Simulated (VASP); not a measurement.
# TaSe2: zone-centre modes, functional by functional, part 3 of 3

How much do the zone-centre frequencies of TaSe2 depend on the functional? The starting structure is a measured crystal structure from the Crystallography Open Database.

VASP 6.6.1.

Results so far: LDA B1g (2) 271.6 cm⁻¹; LDA at the measured cell B1g (2) 262.4 cm⁻¹.

## (4) Modes with PBEsol

Level of this step: PBEsol; plane waves and PAW (Ta_pv, Se) (VASP).

PBEsol restores the gradient expansion of exchange and is tuned for the cells of solids. The cell comes from a relaxation at this level, not shown (128.00 Å³).

Contents of INCAR:

```
SYSTEM = TaSe2
PREC = Accurate
ENCUT = 450
EDIFF = 1E-08
NELM = 100
ISMEAR = 1
SIGMA = 0.15
LREAL = .FALSE.
ALGO = Normal
GGA = PS
NBANDS = 29
LASPH = .TRUE.
LORBIT = 11
LWAVE = .FALSE.
LCHARG = .FALSE.
KPAR = 8
IBRION = 6
NFREE = 2
POTIM = 0.015
NSW = 1
ISIF = 2
```

Contents of POSCAR:

```
TaSe2
1.0
    3.4191960546      0.0000000000      0.0000000000
   -1.7095980273      2.9611106438      0.0000000000
    0.0000000000      0.0000000000     12.6420306508
Ta Se
2 4
Direct
    0.0000000000      0.0000000000      0.7500000000
    0.0000000000      0.0000000000      0.2500000000
    0.6666666667      0.3333333333      0.8822319544
    0.3333333333      0.6666666667      0.3822319544
    0.6666666667      0.3333333333      0.6177680456
    0.3333333333      0.6666666667      0.1177680456
```

Contents of KPOINTS:

```
Automatic mesh
0
Gamma
12 12 4
0 0 0
```

PAW data sets: Ta_pv and Se (PBE family, release 64).

On the command line:

```sh
mpirun -np 8 vasp_std
```

The log of the run:

```text
[banner, memory and clock lines left out]
running    8 mpi-ranks, on    1 nodes
[...]
[... a notice as in an earlier step ...]

|                                                                             |
|               ----> ADVICE to this user running VASP <----                  |
|                                                                             |
|     You enforced a specific xc type in the INCAR file but a different       |
|     [... a line on the potential file left out ...]
|     I HOPE YOU KNOW WHAT YOU ARE DOING!                                     |
|                                                                             |

 LDA part: xc-table for (Slater+PW92), standard interpolation
 POSCAR, INCAR and KPOINTS ok, starting setup
[...]
entering main loop
       N       E                     dE             d eps       ncg     rms          rms(c)
DAV:   1     0.318596172691E+03    0.31860E+03   -0.21601E+04  3482   0.131E+03
DAV:   2    -0.286137284147E+02   -0.34721E+03   -0.33761E+03  4121   0.321E+02
DAV:   3    -0.472478744331E+02   -0.18634E+02   -0.18307E+02  4045   0.689E+01
DAV:   4    -0.476490471237E+02   -0.40117E+00   -0.39887E+00  4167   0.980E+00
[...]
DAV:  15    -0.455000176670E+02    0.12451E-06   -0.25076E-07  3869   0.223E-03    0.656E-04
DAV:  16    -0.455000177097E+02   -0.42683E-07   -0.17348E-08  2909   0.545E-04    0.305E-04
DAV:  17    -0.455000177178E+02   -0.80463E-08   -0.27349E-09  2498   0.284E-04
   1 F= -.45500018E+02 E0= -.45499175E+02  d E =-.252690E-02
[... from here on, the cycles between the ionic steps are left out ...]
   2 F= -.45498522E+02 E0= -.45497660E+02  d E =-.258787E-02
   3 F= -.45498522E+02 E0= -.45497660E+02  d E =-.258788E-02
   4 F= -.45497805E+02 E0= -.45496960E+02  d E =-.253590E-02
   5 F= -.45497805E+02 E0= -.45496960E+02  d E =-.253587E-02
   6 F= -.45499338E+02 E0= -.45498490E+02  d E =-.254507E-02
   7 F= -.45499338E+02 E0= -.45498490E+02  d E =-.254507E-02
   8 F= -.45498570E+02 E0= -.45497664E+02  d E =-.271815E-02
   9 F= -.45498542E+02 E0= -.45497752E+02  d E =-.236777E-02
 Finite differences progress:
  Degree of freedom:   4/  4
  Displacement:        2/  2
  Total:               8/  8
```

It took 17 min on 8 MPI ranks of AMD EPYC 7R13 (Zen 3), shared host; peak memory 9.3 GiB; 2.2 h of CPU time.

From OUTCAR (step 4):

```text
  Total        0.1422242      0.1422242      0.3729784      0.0000000      0.0000000      0.0000000
  in kB        1.7802808      1.7802808      4.6687306      0.0000000      0.0000000      0.0000000
  external PRESSURE =       2.7430974 kB  Pullay stress =       0.0000000 kB

 POSITION                                       TOTAL-FORCE (eV/Angst)
 -----------------------------------------------------------------------------------
      0.00000      0.00000      9.48152         0.000000     -0.000000     -0.151202
      0.00000      0.00000      3.16051        -0.000000      0.000000      0.013040
      1.70960      0.98704     11.13820         0.000000     -0.000000      0.197758
     -0.00000      1.97407      4.83219        -0.000000      0.000000     -0.006787
      1.70960      0.98704      7.80984         0.000000      0.000000     -0.039446
     -0.00000      1.97407      1.48883         0.000000      0.000000     -0.013363
 -----------------------------------------------------------------------------------
    total drift:                               -0.000000     -0.000000      0.000075

  FREE ENERGIE OF THE ION-ELECTRON SYSTEM (eV)
  ---------------------------------------------------
  free  energy   TOTEN  =       -45.4985415905 eV

  energy  without entropy=      -45.4961738217  energy(sigma->0) =      -45.49775233

[... 1 part as in an earlier step ...]

[... 2 further parts left out ...]
[key lines of the parts left out:]
E-fermi :   4.2111
```

With PBEsol the modes are at the top B1g (2) 267.1, A2u 242.3 cm⁻¹, at the bottom B1g (1) 32.1, E2g (1) 21.4 cm⁻¹, with 6 more of the listed ones between; the largest shift is -13.3 cm⁻¹, in B1g (1), from LDA.

## (5) Modes with PBE

PBE, the usual starting point, adds the gradient of the density. The cell comes from a relaxation at this level, not shown (148.42 Å³).

Edit INCAR of step 4 so:

```diff
@@ -9,3 +9,3 @@
 ALGO = Normal
-GGA = PS
+GGA = PE
 NBANDS = 29
```

Contents of POSCAR:

```
TaSe2
1.0
    3.4722669893      0.0000000000      0.0000000000
   -1.7361334947      3.0070714215      0.0000000000
    0.0000000000      0.0000000000     14.2144672794
Ta Se
2 4
Direct
    0.0000000000      0.0000000000      0.7500000000
    0.0000000000      0.0000000000      0.2500000000
    0.6666666667      0.3333333333      0.8680181785
    0.3333333333      0.6666666667      0.3680181785
    0.6666666667      0.3333333333      0.6319818215
    0.3333333333      0.6666666667      0.1319818215
```

KPOINTS is that of step 4.

On the command line:

```sh
mpirun -np 8 vasp_std
```

The log of the run:

```text
[banner, memory and clock lines left out]
running    8 mpi-ranks, on    1 nodes
[...]
[... a notice as in an earlier step ...]

 LDA part: xc-table for (Slater+PW92), standard interpolation
 POSCAR, INCAR and KPOINTS ok, starting setup
[...]
entering main loop
       N       E                     dE             d eps       ncg     rms          rms(c)
DAV:   1     0.312075498787E+03    0.31208E+03   -0.21265E+04  3650   0.128E+03
DAV:   2    -0.246224064112E+02   -0.33670E+03   -0.32705E+03  4097   0.305E+02
DAV:   3    -0.444536033213E+02   -0.19831E+02   -0.19523E+02  4105   0.686E+01
DAV:   4    -0.449336863169E+02   -0.48008E+00   -0.47610E+00  4164   0.105E+01
[...]
DAV:  17    -0.425293579297E+02    0.12352E-07   -0.58384E-09  2605   0.410E-04    0.151E-04
DAV:  18    -0.425293579456E+02   -0.15969E-07   -0.79783E-10  2503   0.151E-04    0.254E-05
DAV:  19    -0.425293579436E+02    0.20382E-08   -0.18242E-10  2493   0.607E-05
   1 F= -.42529358E+02 E0= -.42529253E+02  d E =-.315035E-03
[... from here on, the cycles between the ionic steps are left out ...]
   2 F= -.42527961E+02 E0= -.42527827E+02  d E =-.403855E-03
   3 F= -.42527961E+02 E0= -.42527826E+02  d E =-.403869E-03
   4 F= -.42527173E+02 E0= -.42527061E+02  d E =-.335524E-03
   5 F= -.42527173E+02 E0= -.42527061E+02  d E =-.335516E-03
   6 F= -.42528730E+02 E0= -.42528617E+02  d E =-.340909E-03
   7 F= -.42528730E+02 E0= -.42528617E+02  d E =-.340912E-03
   8 F= -.42527921E+02 E0= -.42527781E+02  d E =-.420101E-03
   9 F= -.42527976E+02 E0= -.42527894E+02  d E =-.247374E-03
 Finite differences progress:
  Degree of freedom:   4/  4
  Displacement:        2/  2
  Total:               8/  8
```

Elapsed: 17 min, on 8 MPI ranks; peak memory 11 GiB; 2.2 h of CPU time.

From OUTCAR (step 5):

```text
  Total        0.1354932      0.1354932      0.3787287     -0.0000000      0.0000000      0.0000000
  in kB        1.4626503      1.4626503      4.0883813     -0.0000000      0.0000000      0.0000000
  external PRESSURE =       2.3378940 kB  Pullay stress =       0.0000000 kB

 POSITION                                       TOTAL-FORCE (eV/Angst)
 -----------------------------------------------------------------------------------
      0.00000      0.00000     10.66085         0.000000      0.000000     -0.147754
      0.00000      0.00000      3.55362         0.000000      0.000000      0.003536
      1.73613      1.00236     12.32342        -0.000000      0.000000      0.188318
     -0.00000      2.00471      5.23118        -0.000000      0.000000     -0.003370
      1.73613      1.00236      8.98328         0.000000     -0.000000     -0.038987
     -0.00000      2.00471      1.87605         0.000000      0.000000     -0.001743
 -----------------------------------------------------------------------------------
    total drift:                                0.000000      0.000000      0.000194

  FREE ENERGIE OF THE ION-ELECTRON SYSTEM (eV)
  ---------------------------------------------------
  free  energy   TOTEN  =       -42.5279764629 eV

  energy  without entropy=      -42.5277290884  energy(sigma->0) =      -42.52789400

[... 1 part as in an earlier step ...]

[... 2 further parts left out ...]
[key lines of the parts left out:]
E-fermi :   3.0145
```

With PBE the modes are at the top B1g (2) 254.4, A2u 247.9 cm⁻¹, at the bottom B1g (1) 12.4, E2g (1) 3.4 cm⁻¹, with 6 more of the listed ones between; the largest shift is -33.0 cm⁻¹, in B1g (1), from LDA.

## (6) The runs compared

```tsv
run	B1g (2)	A2u	A1g	B2u	E2u	E1g	B1g (1)	E2g (1)	core minutes
LDA	271.6	249.6	237.2	229.0	140.5	138.5	45.4	27.2	102.0
LDA at the measured cell	262.4	238.9	233.6	229.0	135.7	133.7	26.4	18.0	102.0
PBEsol	267.1	242.3	234.0	228.7	136.8	135.3	32.1	21.4	132.0
PBE	254.4	247.9	229.4	227.9	130.6	130.2	12.4	3.4	135.0
```

Modes are in cm⁻¹, degenerate ones as one, matched between runs by symmetry and order. A number in brackets counts the listed modes of one symmetry from the lowest. The symmetry labels come from an automatic analysis and can be wrong where levels nearly coincide. Between the highest four and the lowest four, 2 more are left out. Core minutes are wall time times ranks of the run shown, on a shared host.

## (7) Outcome

* B1g (2), LDA: 271.6 cm⁻¹
* E2g (1), LDA: 27.2 cm⁻¹
* B1g (2), LDA at the measured cell: 262.4 cm⁻¹
* E2g (1), LDA at the measured cell: 18.0 cm⁻¹
* B1g (2), PBEsol: 267.1 cm⁻¹
* E2g (1), PBEsol: 21.4 cm⁻¹
* B1g (2), PBE: 254.4 cm⁻¹
* E2g (1), PBE: 3.4 cm⁻¹

**Reading.** Among the runs matched mode by mode, on the cells relaxed at each level, the B1g (2) mode of TaSe2, the highest of the listed ones in the run with LDA, lies between 254 cm⁻¹ (PBE) and 272 cm⁻¹ (LDA). Among the runs matched mode by mode, on the cells relaxed at each level, the E2g (1) mode of TaSe2, the lowest of the listed ones in the run with LDA, lies between 3.4 cm⁻¹ (PBE) and 27.2 cm⁻¹ (LDA). Taking the measured cell, +6.1 % in volume, instead of the one relaxed with LDA moves B1g (1) by -19.0 cm⁻¹. The edges differ by a +1.0 %, b +1.0 % and c +4.1 %. The bonds form layers, and these levels lack the dispersion that acts between them, which bears on the cells and on modes in which layers move against each other. These runs have no gap, or one under 0.08 eV; such runs hang more on mesh and smearing, and if the crystal is a semiconductor, they miss the splitting by its long-range field. Spin-orbit coupling is left out, which can matter with elements this heavy. The relaxed cells differ from the measured one by up to 12 % along an edge (PBE), so the modes are those of cells that far off. Modes within some 5 cm⁻¹ of zero can't be told from slightly imaginary ones on these settings. The frequencies are harmonic. Further runs on this material are not shown.

[Lines on the potential files, build, host, timing and source positions are cut from VASP's logs without a mark.]

[Logs are printed without paths, hosts, clocks, repeated set-up lines and the standing remarks that a program may print on its own settings, such as how far it seeks lower states.]

[Hosts, paths, dates, database ids (printed as entryN), source tags and the programs' standing remarks are cut or masked in the printed files.]
